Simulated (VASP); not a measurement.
# Na3Cd (I4/mmm) in VASP: further runs

The runs below take Na3Cd through single point, with PBEsol.

All numbers are computed with VASP 6.6.1; they aren't measurements. Logs are shortened: lines on timing, memory, paths and dates and some standing lists are left out, and cuts for length are marked.

## (1) The cell of the first run

It takes space group I4/mmm (No. 139, tetragonal). Conventional cell: a = 5.145 Å, b = 5.145 Å, c = 8.679 Å, α = 90.00°, β = 90.00°, γ = 90.00°. Within 4.4 Å of Na (site symmetry -4m2) lie 10 Na at 3.37 to 4.34 Å and 4 Cd at 3.37 Å. Na (site symmetry 4/mmm) has 8 Na at 3.37 Å and 6 Cd at 3.64 to 4.34 Å within 4.4 Å. Cd (site symmetry 4/mmm) has 14 Na at 3.37 to 4.34 Å within 4.4 Å.

## (2) Single point, PBEsol

Input file INCAR:

```
PREC = Accurate
ENCUT = 520
EDIFF = 1E-7
ISMEAR = 0
SIGMA = 0.1
LREAL = F
LASPH = T
NELM = 80
ALGO = Fast
ISIF = 2
LWAVE = F
LCHARG = T
GGA = PS
LELF = T
LVHAR = T
NBANDS = 24
```

Input file KPOINTS:

```
Automatic mesh
0
Gamma
  12 12 12
```

Input file POSCAR:

```
Na3Cd
1.0
   -2.5726884119      2.5726884119      4.3392911325
    2.5726884119     -2.5726884119      4.3392911325
    2.5726884119      2.5726884119     -4.3392911325
Na Cd
3 1
Direct
    0.7500000000      0.2500000000      0.5000000000
    0.2500000000      0.7500000000      0.5000000000
    0.5000000000      0.5000000000      0.0000000000
    0.0000000000      0.0000000000      0.0000000000
```

Potentials or basis: VASP PAW PBE potentials, release 64 (Na_pv, Cd).

Run with:

```console
$ cat potpaw_PBE.64/Na_pv/POTCAR potpaw_PBE.64/Cd/POTCAR > POTCAR
$ mpirun -np 1 vasp_std > vasp.out
```

OUTCAR:

```text
PREC = Accurate
   ENCUT = 520
   EDIFF = 1E-7
   ISMEAR = 0
   LREAL = F
   LASPH = T
   NELM = 80
   ISIF = 2
   GGA = PS

 ion  position               nearest neighbor table
   1  0.750  0.250  0.500-
   2  0.250  0.750  0.500-
   3  0.500  0.500  0.000-
   4  0.000  0.000  0.000-

  LATTYP: Found a body centered tetragonal cell.
 ALAT       =     5.1453768238
 C/A-ratio  =     1.6866757406

  Lattice vectors:

 A1 = (  -2.5726884119,   2.5726884119,   4.3392911325)
 A2 = (   2.5726884119,  -2.5726884119,   4.3392911325)
 A3 = (   2.5726884119,   2.5726884119,  -4.3392911325)

Analysis of symmetry for initial positions (statically):
=====================================================================
 Subroutine PRICEL returns:
 Original cell was already a primitive cell.

 Routine SETGRP: Setting up the symmetry group for a
 body centered tetragonal supercell.

 Subroutine GETGRP returns: Found 16 space group operations
 (whereof 16 operations were pure point group operations)
 out of a pool of 16 trial point group operations.

The static configuration has the point symmetry D_4h.

Analysis of symmetry for dynamics (positions and initial velocities):
=====================================================================
 Subroutine PRICEL returns:
 Original cell was already a primitive cell.

 Routine SETGRP: Setting up the symmetry group for a
 body centered tetragonal supercell.

 Subroutine GETGRP returns: Found 16 space group operations
 (whereof 16 operations were pure point group operations)
 out of a pool of 16 trial point group operations.

The dynamic configuration has the point symmetry D_4h.

 Subroutine INISYM returns: Found 16 space group operations
 (whereof 16 operations are pure point group operations),
 and found     1 'primitive' translations

----------------------------------------------------------------------------------------

                                     Primitive cell

[... 86 lines left out ...]
   ISTART =      0    job   : 0-new  1-cont  2-samecut
   ICHARG =      2    charge: 1-file 2-atom 10-const
   ISPIN  =      1    spin polarized calculation?
   LNONCOLLINEAR =      F non collinear calculations
   LSORBIT =      F    spin-orbit coupling
   LASPH  =      T    aspherical Exc in radial PAW
   ENCUT  =  520.0 eV  38.22 Ry    6.18 a.u.  10.53 10.53 10.53*2*pi/ulx,y,z
   NELM   =     80;   NELMIN=  2; NELMDL= -5     # of ELM steps
   EDIFF  = 0.1E-06   stopping-criterion for ELM
   LREAL  =      F    real-space projection
   EDIFFG = 0.1E-05   stopping-criterion for IOM
   NSW    =      0    number of steps for IOM
   IBRION =     -1    ionic relax: 0-MD 1-quasi-New 2-CG
   NFREE  =      0    steps in history (QN), initial steepest desc. (CG)
   ISIF   =      2    stress and relaxation
   ISYM   =      2    0-nonsym 1-usesym 2-fastsym
   POTIM  = 0.5000    time-step for ionic-motion
   TEBEG  =    0.0;   TEEND  =   0.0 temperature during run
   PSTRESS=    0.0 pullay stress
   NELECT =      33.0000    total number of electrons
   NUPDOWN=      -1.0000    fix difference up-down
   EMIN   =  10.00;   EMAX   =-10.00  energy-range for DOS
   EFERMI =   0.00;   METHOD = LEGACY
   ISMEAR =     0;   SIGMA  =   0.10  broadening in eV -4-tet -1-fermi 0-gaus
   EFERMI_NEDOS =   21; number of points for ismear=-14 and -15
   IALGO  =     68    algorithm
   IMIX   =      4    mixing-type and parameters
     AMIX     =   0.40;   BMIX     =  1.00
     AMIX_MAG =   1.60;   BMIX_MAG =  1.00
  volume/ion in A,a.u.               =      28.72       193.82
  Fermi-wavevector in a.u.,A,eV,Ry     =   1.080177  2.041239 15.875050  1.166783
  Thomas-Fermi vector in A             =   2.216162
   LORBIT       =      0    0 simple, 1 ext, 2 COOP (PROOUT), +10 PAW based schemes
   GGA     = PS    functional components
   LHFCALC =     F    Hartree Fock is set to
   AEXX    =    0.0000 exact exchange contribution
   IVDW    =     0    specifies the selected vdW correction
   LEPSILON=     F    determine dielectric tensor
   LRPA    =     F    only Hartree local field effects (RPA)
 non-spin polarized calculation
 RMM-DIIS sequential band-by-band and
 Gauss-broadening in eV      SIGMA  =   0.10
  energy-cutoff  :      520.00
  volume of cell :      114.88
 maximum number of plane-waves:      3123
   NGX = 21   NGY = 21   NGZ = 21

 number of electron      32.9999993 magnetization

 Free energy of the ion-electron system (eV)
  ---------------------------------------------------
  ext. energy  EPLUGINS =         0.00000000
  ---------------------------------------------------
  free energy    TOTEN  =        -5.45330751 eV

  energy without entropy =       -5.44397475  energy(sigma->0) =       -5.44864113

 E-fermi :   1.0135     XC(G=0):  -7.8362

 val. band max:        1.0114128597   @ k =   0.5000   0.2500   0.0000
 cond. band min:       1.0218867335   @ k =  -0.1667  -0.4167   0.1667
 fundamental gap:      0.0104738738
 Fermi energy:         1.0134603276

 k-point     1 :       0.0000    0.0000    0.0000
  band No.  band energies     occupation
      1     -23.7186      2.00000
      2     -23.6920      2.00000
      3     -23.6920      2.00000
      4     -23.4711      2.00000
      5     -23.4711      2.00000
      6     -23.4500      2.00000
[... 637 lines left out ...]
     23       6.7754      0.00000
     24       7.7536      0.00000

 [... further k-points ...]

------------------------ aborting loop because EDIFF is reached ----------------------------------------

  FORCE on cell =-STRESS in cart. coord.  units (eV):
  Direction    XX          YY          ZZ          XY          YZ          ZX
  --------------------------------------------------------------------------------------
  -------------------------------------------------------------------------------------
  Total        0.0275574      0.0275574      0.0083724      0.0000000     -0.0000000      0.0000000
  in kB        0.3843230      0.3843230      0.1167642      0.0000000     -0.0000000      0.0000000
  external PRESSURE =       0.2951367 kB  Pullay stress =       0.0000000 kB

 VOLUME and BASIS-vectors are now :
 -----------------------------------------------------------------------------
  energy-cutoff  :      520.00
  volume of cell :      114.88
      direct lattice vectors                 reciprocal lattice vectors
    -2.572688412  2.572688412  4.339291132     0.000000000  0.194349225  0.115226194
     2.572688412 -2.572688412  4.339291132     0.194349225  0.000000000  0.115226194
     2.572688412  2.572688412 -4.339291132     0.194349225  0.194349225  0.000000000

 POSITION                                       TOTAL-FORCE (eV/Angst)
 -----------------------------------------------------------------------------------
     -0.00000      2.57269      2.16965         0.000000     -0.000000      0.000000
      2.57269     -0.00000      2.16965         0.000000      0.000000     -0.000000
      0.00000      0.00000      4.33929        -0.000000      0.000000     -0.000000
      0.00000      0.00000      0.00000        -0.000000      0.000000     -0.000000
 -----------------------------------------------------------------------------------
    total drift:                               -0.000000     -0.000000      0.000000

  FREE ENERGIE OF THE ION-ELECTRON SYSTEM (eV)
  ---------------------------------------------------
  free  energy   TOTEN  =        -5.4533075066 eV

  energy  without entropy=       -5.4439747458  energy(sigma->0) =       -5.44864113
```

Wall time 19 min (1 thread of AMD EPYC 7R43 (Zen 3), shared host); peak memory 0.48 GiB.

What came out:

```
Free energy            : -5.4533 eV
Pressure               : 0.0 GPa
Band gap on the k mesh : zero (an odd number of electrons rules out a gap without spin polarisation)
```

Caveat: the PAW data sets were made with another functional, which shifts forces and pressure a little.

## (3) Single point, PBEsol (strained)

Input file INCAR:

```
  PREC = Accurate
  ENCUT = 520
  EDIFF = 1E-6
  ISMEAR = 0
  SIGMA = 0.1
  LREAL = False
  LASPH = True
  NELM = 60
  ALGO = Fast
  ISIF = 2
  LWAVE = False
  LCHARG = False
  GGA = PS
  NBANDS = 24
```

Input file KPOINTS:

```
regular mesh
0
Gamma
  12 12 12
```

Input file POSCAR:

```
Na3Cd
1.0
   -2.7063029509      2.7063029509      4.4466139613
    2.7063029509     -2.7063029509      4.4466139613
    2.7063029509      2.7063029509     -4.4466139613
Na Cd
3 1
Direct
    0.7500000000      0.2500000000      0.5000000000
    0.2500000000      0.7500000000      0.5000000000
    0.5000000000      0.5000000000      0.0000000000
    0.0000000000      0.0000000000      0.0000000000
```

Potentials or basis: VASP PAW PBE potentials, release 64 (Na_pv, Cd).

Run with:

```console
$ cat potpaw_PBE.64/Na_pv/POTCAR potpaw_PBE.64/Cd/POTCAR > POTCAR
$ mpirun -np 1 vasp_std > vasp.out
```

It took 11 min on 1 thread of Intel Xeon Platinum 8375C at 2.90GHz (Ice Lake), shared host; peak memory 0.63 GiB.

Results (log left out):

```yaml
Free_energy: -5.3874 eV
Pressure: -1.2 GPa
Band_gap_on_the_k_mesh: zero (an odd number of electrons rules out a gap without spin polarisation)
```

Levels at points of the mesh, in eV from the Fermi level:
| k point | band 12 | band 13 | band 14 | band 15 | band 16 | band 17 | band 18 | band 19 | band 20 | band 21 |
| --- | --- | --- | --- | --- | --- | --- | --- | --- | --- | --- |
| (0.00, 0.00, 0.00) | -8.50 | -8.48 | -8.48 | -4.66 | 1.90 | 1.91 | 1.92 | 1.92 | 3.36 | 3.36 |
| (0.50, 0.00, 0.00) | -8.49 | -8.48 | -8.47 | -3.56 | -1.96 | 1.03 | 1.65 | 1.81 | 3.02 | 3.21 |
| (0.50, 0.50, 0.00) | -8.49 | -8.47 | -8.47 | -3.06 | -1.28 | 0.08 | 0.21 | 0.49 | 1.61 | 5.04 |
| (0.50, 0.50, 0.50) | -8.49 | -8.48 | -8.48 | -3.48 | -1.83 | 0.68 | 0.68 | 1.00 | 2.34 | 6.81 |

Caveat: the cell differs from its parent crystal (strained); the PAW data sets were made with another functional, which shifts forces and pressure a little.
